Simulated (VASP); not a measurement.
A run of VASP 6.6.1 is set up as follows.

File INCAR:

```
SYSTEM = Nb2CS2
PREC = Accurate ; ENCUT = 520
EDIFF = 1E-6 ; ISMEAR = -1
SIGMA = 0.05 ; LREAL = .FALSE.
LASPH = .TRUE. ; NELM = 80
ALGO = Normal ; ISIF = 2
LWAVE = .FALSE. ; LCHARG = .TRUE.
LDIPOL = .TRUE. ; IDIPOL = 3
DIPOL = 0.5 0.5 0.500 ; GGA = B5
ALDAX = 1.0 ; AGGAX = 1.0
AGGAC = 1.0 ; ALDAC = 0.0
LELF = .TRUE. ; LVHAR = .TRUE.
LVACPOTAV = .TRUE.
```

The input KPOINTS:

```
regular mesh
0
G
  7 7 1
  0 0 0
```

Contents of POSCAR:

```
Nb2CS2
1.0
    3.2739968944      0.0000000000      0.0000000000
   -1.6369984472      2.8353644825      0.0000000000
    0.0000000000      0.0000000000     28.7510946000
S Nb C
4 4 2
Direct
    0.0000000000      0.0000000000      0.2608596335
    0.3333333333      0.6666666667      0.4439053461
    0.6666666666      0.3333333333      0.5560946539
    0.0000000000      0.0000000000      0.7391403665
    0.3333333333      0.6666666667      0.3163638173
    0.0000000000      0.0000000000      0.3884011623
    0.0000000000      0.0000000000      0.6115988377
    0.6666666666      0.3333333333      0.6836361827
    0.6666666667      0.3333333333      0.3523824898
    0.3333333333      0.6666666667      0.6476175102
```

Potentials or basis: VASP PAW PBE potentials, release 64 (S, Nb_sv, C).

Run with:

```sh
$ cat potpaw_PBE.64/S/POTCAR potpaw_PBE.64/Nb_sv/POTCAR potpaw_PBE.64/C/POTCAR > POTCAR
$ mpirun -np 1 vasp_std > vasp.out
```

Problem. What does it give for the work function of the upper face?

Solution. 5.64 eV.

Problem. Estimate the work function of the lower face.

Solution. 5.64 eV.

Problem. Estimate the band gap on the k mesh.

Solution. None (metal or under the smearing width).

Forces on the atoms (eV/Å):
```
S    0.000  0.000 -1.483
S    0.000  0.000  1.316
S    0.000  0.000 -1.316
S    0.000  0.000  1.483
Nb   0.000  0.000 -3.794
Nb   0.000  0.000  3.811
Nb   0.000  0.000 -3.811
Nb   0.000  0.000  3.794
C    0.000  0.000 -0.020
C    0.000  0.000  0.020
```

Caveat: the PAW data sets were made with another functional, which shifts forces and pressure a little.

Timing: the VASP run behind this needed 4.3 min (wall time) on one MPI rank of AMD EPYC 9R45 (Zen 5). The host was shared with other jobs.
